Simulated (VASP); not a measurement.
# BaTaO3 (P4mm) in VASP: a series of runs

BaTaO3 is run at these levels: PBEsol; tasks: single point.

Everything below comes from runs of VASP 6.6.1. Logs are shortened: lines on timing, memory, paths and dates and some standing lists are left out, and cuts for length are marked.

### Step 1. The cell of the first run

The typed cell holds 5 atoms: a = 4.131 Å, b = 4.131 Å, c = 4.131 Å, α = 90.00°, β = 90.00°, γ = 90.00°.

### Step 2. Single point, PBEsol

The input, INCAR:

```
SYSTEM = BaTaO3
PREC = Accurate
ENCUT = 520
EDIFF = 1E-7
ISMEAR = 1
SIGMA = 0.15
LREAL = .False.
LASPH = .True.
NELM = 100
ALGO = Normal
ISIF = 2
LWAVE = .False.
LCHARG = .False.
GGA = PS
NBANDS = 28
```

The input, KPOINTS:

```
Automatic mesh
0
Gamma
  5 5 5
  0 0 0
```

The input, POSCAR:

```
BaTaO3
1.0
    4.1308460000      0.0000000000      0.0000000000
    0.0000000000      4.1308460000      0.0000000000
    0.0000000000      0.0000000000      4.1308460000
Ba Ta O
1 1 3
Direct
    0.0070408689      0.0000000000      0.0000000000
    0.5073083673      0.5000000000      0.5000000000
    0.0072579938      0.5000000000      0.5000000000
    0.5073523850      0.0000000000      0.5000000000
    0.5073523850      0.5000000000      0.0000000000
```

Potentials or basis: VASP PAW PBE potentials, release 64 (Ba_sv, Ta_pv, O).

Launch:

```console
$ cat potpaw_PBE.64/Ba_sv/POTCAR potpaw_PBE.64/Ta_pv/POTCAR potpaw_PBE.64/O/POTCAR > POTCAR
$ mpirun -np 1 vasp_std > vasp.out
```

OUTCAR:

```text
SYSTEM = BaTaO3
   PREC = Accurate
   ENCUT = 520
   EDIFF = 1E-7
   ISMEAR = 1
   LREAL = .False.
   LASPH = .True.
   NELM = 100
   ISIF = 2
   GGA = PS

 ion  position               nearest neighbor table
   1  0.007  0.000  0.000-   4 2.92   5 2.92   4 2.92   5 2.92   3 2.92   3 2.92   3 2.92   3 2.92
                             4 2.92   5 2.92   4 2.92   5 2.92   2 3.58   2 3.58   2 3.58   2 3.58
   2  0.507  0.500  0.500-   3 2.07   4 2.07   5 2.07   5 2.07   4 2.07   3 2.07   1 3.58   1 3.58
                             1 3.58   1 3.58   1 3.58   1 3.58   1 3.58   1 3.58
   3  0.007  0.500  0.500-   2 2.07   2 2.07   1 2.92   1 2.92   1 2.92   1 2.92
   4  0.507  0.000  0.500-   2 2.07   2 2.07   1 2.92   1 2.92   1 2.92   1 2.92
   5  0.507  0.500  0.000-   2 2.07   2 2.07   1 2.92   1 2.92   1 2.92   1 2.92

  LATTYP: Found a simple cubic cell.
 ALAT       =     4.1308460000

  Lattice vectors:

 A1 = (   4.1308460000,   0.0000000000,   0.0000000000)
 A2 = (   0.0000000000,   4.1308460000,   0.0000000000)
 A3 = (   0.0000000000,   0.0000000000,   4.1308460000)

Analysis of symmetry for initial positions (statically):
=====================================================================
 Subroutine PRICEL returns:
 Original cell was already a primitive cell.

 Routine SETGRP: Setting up the symmetry group for a
 simple cubic supercell.

 Subroutine GETGRP returns: Found  8 space group operations
 (whereof  8 operations were pure point group operations)
 out of a pool of 48 trial point group operations.

The static configuration has the point symmetry C_4v.

Analysis of symmetry for dynamics (positions and initial velocities):
=====================================================================
 Subroutine PRICEL returns:
 Original cell was already a primitive cell.

 Routine SETGRP: Setting up the symmetry group for a
 simple cubic supercell.

 Subroutine GETGRP returns: Found  8 space group operations
 (whereof  8 operations were pure point group operations)
 out of a pool of 48 trial point group operations.

The dynamic configuration has the point symmetry C_4v.

 Subroutine INISYM returns: Found  8 space group operations
 (whereof  8 operations are pure point group operations),
 and found     1 'primitive' translations

----------------------------------------------------------------------------------------

                                     Primitive cell

  volume of cell :      70.4883

  direct lattice vectors                    reciprocal lattice vectors
     4.130846000  0.000000000  0.000000000     0.242081162  0.000000000  0.000000000
     0.000000000  4.130846000  0.000000000     0.000000000  0.242081162  0.000000000
     0.000000000  0.000000000  4.130846000     0.000000000  0.000000000  0.242081162

  length of vectors
     4.130846000  4.130846000  4.130846000     0.242081162  0.242081162  0.242081162

  position of ions in fractional coordinates (direct lattice)
     0.007040869  0.000000000  0.000000000
     0.507308367  0.500000000  0.500000000
     0.007257994  0.500000000  0.500000000
     0.507352385  0.000000000  0.500000000
     0.507352385  0.500000000  0.000000000

  ion indices of the primitive-cell ions
   primitive index   ion index
                 1           1
                 2           2
                 3           3
                 4           4
                 5           5

----------------------------------------------------------------------------------------

 KPOINTS: Automatic mesh

Automatic generation of k-mesh.
 Grid dimensions read from file:
 generate k-points for:    5    5    5

 Generating k-lattice:

  Cartesian coordinates                     Fractional coordinates (reciprocal lattice)
     0.048416232  0.000000000  0.000000000     0.200000000  0.000000000  0.000000000
     0.000000000  0.048416232  0.000000000     0.000000000  0.200000000  0.000000000
     0.000000000  0.000000000  0.048416232     0.000000000  0.000000000  0.200000000

  Length of vectors
     0.048416232  0.048416232  0.048416232

  Shift w.r.t. Gamma in fractional coordinates (k-lattice)
     0.000000000  0.000000000  0.000000000

 Subroutine IBZKPT returns following result:
 ===========================================

 Found     18 irreducible k-points:

 Following reciprocal coordinates:
            Coordinates               Weight
  0.000000  0.000000  0.000000      1.000000
  0.200000  0.000000  0.000000      2.000000
  0.000000  0.200000  0.000000      4.000000
  0.400000  0.000000  0.000000      2.000000
  0.000000  0.400000  0.000000      4.000000
  0.200000  0.200000  0.000000      8.000000
[... 10 lines left out ...]
  0.200000  0.400000  0.400000      8.000000
  0.400000  0.400000  0.400000      8.000000
   k-points           NKPTS =     18   k-points in BZ     NKDIM =     18   number of bands    NBANDS=     28
   number of dos      NEDOS =    301   number of ions     NIONS =      5
   total plane-waves  NPLWV =  32768
   dimension x,y,z NGX =    32 NGY =   32 NGZ =   32
   dimension x,y,z NGXF=    64 NGYF=   64 NGZF=   64
   ions per type =               1   1   3
   NGX,Y,Z   is equivalent  to a cutoff of  12.88, 12.88, 12.88 a.u.
   NGXF,Y,Z  is equivalent  to a cutoff of  25.76, 25.76, 25.76 a.u.
 SYSTEM =  BaTaO3
   PREC   = accura    normal or accurate (medium, high low for compatibility)
   ISTART =      0    job   : 0-new  1-cont  2-samecut
   ICHARG =      2    charge: 1-file 2-atom 10-const
   ISPIN  =      1    spin polarized calculation?
   LNONCOLLINEAR =      F non collinear calculations
   LSORBIT =      F    spin-orbit coupling
   LASPH  =      T    aspherical Exc in radial PAW
   ENCUT  =  520.0 eV  38.22 Ry    6.18 a.u.   7.68  7.68  7.68*2*pi/ulx,y,z
   NELM   =    100;   NELMIN=  2; NELMDL= -5     # of ELM steps
   EDIFF  = 0.1E-06   stopping-criterion for ELM
   LREAL  =      F    real-space projection
   EDIFFG = 0.1E-05   stopping-criterion for IOM
   NSW    =      0    number of steps for IOM
   IBRION =     -1    ionic relax: 0-MD 1-quasi-New 2-CG
   NFREE  =      0    steps in history (QN), initial steepest desc. (CG)
   ISIF   =      2    stress and relaxation
   ISYM   =      2    0-nonsym 1-usesym 2-fastsym
   POTIM  = 0.5000    time-step for ionic-motion
   TEBEG  =    0.0;   TEEND  =   0.0 temperature during run
   PSTRESS=    0.0 pullay stress
   NELECT =      39.0000    total number of electrons
   NUPDOWN=      -1.0000    fix difference up-down
   EMIN   =  10.00;   EMAX   =-10.00  energy-range for DOS
   EFERMI =   0.00;   METHOD = LEGACY
   ISMEAR =     1;   SIGMA  =   0.15  broadening in eV -4-tet -1-fermi 0-gaus
   EFERMI_NEDOS =   21; number of points for ismear=-14 and -15
   IALGO  =     38    algorithm
   IMIX   =      4    mixing-type and parameters
     AMIX     =   0.40;   BMIX     =  1.00
     AMIX_MAG =   1.60;   BMIX_MAG =  1.00
  volume/ion in A,a.u.               =      14.10        95.14
  Fermi-wavevector in a.u.,A,eV,Ry     =   1.343973  2.539742 24.575723  1.806265
  Thomas-Fermi vector in A             =   2.472004
   LORBIT       =      0    0 simple, 1 ext, 2 COOP (PROOUT), +10 PAW based schemes
   GGA     = PS    functional components
   LHFCALC =     F    Hartree Fock is set to
   AEXX    =    0.0000 exact exchange contribution
   IVDW    =     0    specifies the selected vdW correction
   LEPSILON=     F    determine dielectric tensor
   LRPA    =     F    only Hartree local field effects (RPA)
 non-spin polarized calculation
 Methfessel and Paxton  Order N= 1 SIGMA  =   0.15
  energy-cutoff  :      520.00
  volume of cell :       70.49
 maximum number of plane-waves:      1912
 NGX is ok and might be reduce to    32
   NGX = 15   NGY = 15   NGZ = 15

 number of electron      39.0000011 magnetization

 Free energy of the ion-electron system (eV)
  ---------------------------------------------------
  ext. energy  EPLUGINS =         0.00000000
  ---------------------------------------------------
  free energy    TOTEN  =       -44.94529731 eV

  energy without entropy =      -44.94128626  energy(sigma->0) =      -44.94396029

 E-fermi :   6.0643     XC(G=0): -11.3381

 val. band max:        6.0625287569   @ k =   0.0000   0.4000   0.2000
 cond. band min:       6.2807473825   @ k =   0.2000   0.2000   0.0000
 fundamental gap:      0.2182186256
 Fermi energy:         6.0642672805

 k-point     1 :       0.0000    0.0000    0.0000
  band No.  band energies     occupation
      1     -30.3608      2.00000
      2     -30.3608      2.00000
      3     -30.3608      2.00000
      4     -22.5673      2.00000
      5     -14.5449      2.00000
      6     -13.9473      2.00000
[... 20 lines left out ...]
     27       9.3273      0.00000
     28      11.1356      0.00000

 k-point     2 :       0.2000    0.0000    0.0000
  band No.  band energies     occupation
      1     -30.3854      2.00000
      2     -30.3599      2.00000
      3     -30.3599      2.00000
      4     -22.5387      2.00000
      5     -14.5405      2.00000
      6     -13.9378      2.00000
[... 20 lines left out ...]
     27      10.5570      0.00000
     28      10.7244      0.00000

 k-point     3 :       0.0000    0.2000    0.0000
  band No.  band energies     occupation
      1     -30.3854      2.00000
      2     -30.3599      2.00000
      3     -30.3599      2.00000
      4     -22.5387      2.00000
      5     -14.5405      2.00000
      6     -13.9379      2.00000
[... 20 lines left out ...]
     27      10.5570      0.00000
     28      10.7244      0.00000

 k-point     4 :       0.4000    0.0000    0.0000
  band No.  band energies     occupation
      1     -30.4247      2.00000
      2     -30.3585      2.00000
      3     -30.3585      2.00000
      4     -22.4918      2.00000
      5     -14.6381      2.00000
      6     -13.9226      2.00000
[... 20 lines left out ...]
     27      10.2235      0.00000
     28      11.2877      0.00000

 k-point     5 :       0.0000    0.4000    0.0000
  band No.  band energies     occupation
      1     -30.4247      2.00000
      2     -30.3585      2.00000
      3     -30.3585      2.00000
      4     -22.4918      2.00000
      5     -14.6381      2.00000
      6     -13.9226      2.00000
[... 20 lines left out ...]
     27      10.2235      0.00000
     28      11.2877      0.00000

 k-point     6 :       0.2000    0.2000    0.0000
  band No.  band energies     occupation
      1     -30.3847      2.00000
      2     -30.3839      2.00000
      3     -30.3590      2.00000
      4     -22.5144      2.00000
      5     -14.4587      2.00000
      6     -13.8273      2.00000
[... 277 lines left out ...]
      5     -14.2460      2.00000
      6     -13.7351      2.00000
[... 20 lines left out ...]
     27      11.1661      0.00000
     28      11.2903      0.00000

 k-point    16 :       0.4000    0.4000    0.2000
  band No.  band energies     occupation
      1     -30.4202      2.00000
      2     -30.4199      2.00000
      3     -30.3801      2.00000
      4     -22.4304      2.00000
      5     -13.9877      2.00000
      6     -13.4853      2.00000
[... 20 lines left out ...]
     27      11.7212      0.00000
     28      11.8971      0.00000

 k-point    17 :       0.2000    0.4000    0.4000
  band No.  band energies     occupation
      1     -30.4202      2.00000
      2     -30.4199      2.00000
      3     -30.3801      2.00000
      4     -22.4304      2.00000
      5     -13.9877      2.00000
      6     -13.4853      2.00000
[... 20 lines left out ...]
     27      11.7212      0.00000
     28      11.8971      0.00000

 k-point    18 :       0.4000    0.4000    0.4000
  band No.  band energies     occupation
      1     -30.4185      2.00000
      2     -30.4182      2.00000
      3     -30.4182      2.00000
      4     -22.4043      2.00000
      5     -13.5311      2.00000
      6     -13.4058      2.00000
[... 20 lines left out ...]
     27      11.5682      0.00000
     28      13.6338      0.00000

------------------------ aborting loop because EDIFF is reached ----------------------------------------

  FORCE on cell =-STRESS in cart. coord.  units (eV):
  Direction    XX          YY          ZZ          XY          YZ          ZX
  --------------------------------------------------------------------------------------
  -------------------------------------------------------------------------------------
  Total       -2.6563829     -2.6573497     -2.6573497      0.0000000      0.0000000      0.0000000
  in kB      -60.3787666    -60.4007430    -60.4007430      0.0000000      0.0000000      0.0000000
  external PRESSURE =     -60.3934176 kB  Pullay stress =       0.0000000 kB

 VOLUME and BASIS-vectors are now :
 -----------------------------------------------------------------------------
  energy-cutoff  :      520.00
  volume of cell :       70.49
      direct lattice vectors                 reciprocal lattice vectors
     4.130846000  0.000000000  0.000000000     0.242081162  0.000000000  0.000000000
     0.000000000  4.130846000  0.000000000     0.000000000  0.242081162  0.000000000
     0.000000000  0.000000000  4.130846000     0.000000000  0.000000000  0.242081162

 POSITION                                       TOTAL-FORCE (eV/Angst)
 -----------------------------------------------------------------------------------
      0.02908      0.00000      0.00000         0.004346     -0.000000      0.000000
      2.09561      2.06542      2.06542        -0.003146      0.000000     -0.000000
      0.02998      2.06542      2.06542         0.003041     -0.000000      0.000000
      2.09579      0.00000      2.06542        -0.002121      0.000000     -0.000000
      2.09579      2.06542      0.00000        -0.002121     -0.000000      0.000000
 -----------------------------------------------------------------------------------
    total drift:                               -0.000163      0.000000      0.000001

  FREE ENERGIE OF THE ION-ELECTRON SYSTEM (eV)
  ---------------------------------------------------
  free  energy   TOTEN  =       -44.9452973089 eV

  energy  without entropy=      -44.9412862555  energy(sigma->0) =      -44.94396029
```

It took 46 s on 1 thread of AMD EPYC 7R13, shared host; peak memory 0.17 GiB.

Results:

- Free energy: -44.9453 eV
- Pressure: -6.0 GPa
- Largest force: 0.004 eV/Å
- Band gap on the k mesh: zero (an odd number of electrons rules out a gap without spin polarisation)

Forces on the atoms (eV/Å):
```
Ba   0.004  0.000  0.000
Ta  -0.003  0.000  0.000
O    0.003  0.000  0.000
O   -0.002  0.000  0.000
O   -0.002  0.000  0.000
```

Levels at points of the mesh, in eV from the Fermi level:
```tsv
k point	band 16	band 17	band 18	band 19	band 20	band 21	band 22	band 23	band 24	band 25
(0.00, 0.00, 0.00)	-4.83	-4.10	-4.10	-4.10	-1.18	-1.18	-1.18	1.06	1.06	2.18
```

Caveat: the cell stands under tension; the PAW data sets were made with another functional, which shifts forces and pressure a little; spin-orbit coupling is left out, which moves the levels of the heavy elements; an odd number of electrons without spin polarisation forces a metal; a magnetic or distorted state may lie lower.

### Step 3. Single point, PBEsol

The input, INCAR:

```
PREC = Accurate ; ENCUT = 520
EDIFF = 1E-7 ; ISMEAR = 1
SIGMA = 0.15 ; LREAL = F
LASPH = T ; NELM = 80
ALGO = Normal ; ISIF = 2
LWAVE = F ; LCHARG = F
GGA = PS ; NBANDS = 28
```

The input, KPOINTS:

```
regular mesh
0
Gamma
  5 5 5
```

POSCAR is that of step 2.

Potentials or basis: VASP PAW PBE potentials, release 64 (Ba_sv, Ta_pv, O).

Launch:

```console
$ cat potpaw_PBE.64/Ba_sv/POTCAR potpaw_PBE.64/Ta_pv/POTCAR potpaw_PBE.64/O/POTCAR > POTCAR
$ mpirun -np 1 vasp_std > vasp.out
```

Wall time 39 s (1 thread of AMD EPYC 7R13, shared host); peak memory 0.17 GiB.

It converged, with:

```
Free energy            : -44.9453 eV
Pressure               : -6.0 GPa
Largest force          : 0.004 eV/Å
Band gap on the k mesh : zero (an odd number of electrons rules out a gap without spin polarisation)
```

Forces in eV/Å, atoms in the order of the input:
```
Ba   0.004  0.000  0.000
Ta  -0.003  0.000  0.000
O    0.003  0.000  0.000
O   -0.002  0.000  0.000
O   -0.002  0.000  0.000
```

Levels at points of the mesh, in eV from the Fermi level:
```csv
k point,band 18,band 19,band 20,band 21,band 22,band 23
"(0.00, 0.00, 0.00)",-4.10,-4.10,-1.18,-1.18,-1.18,1.06
```

Caveat: the cell stands under tension; the PAW data sets were made with another functional, which shifts forces and pressure a little; spin-orbit coupling is left out, which moves the levels of the heavy elements; an odd number of electrons without spin polarisation forces a metal; a magnetic or distorted state may lie lower.
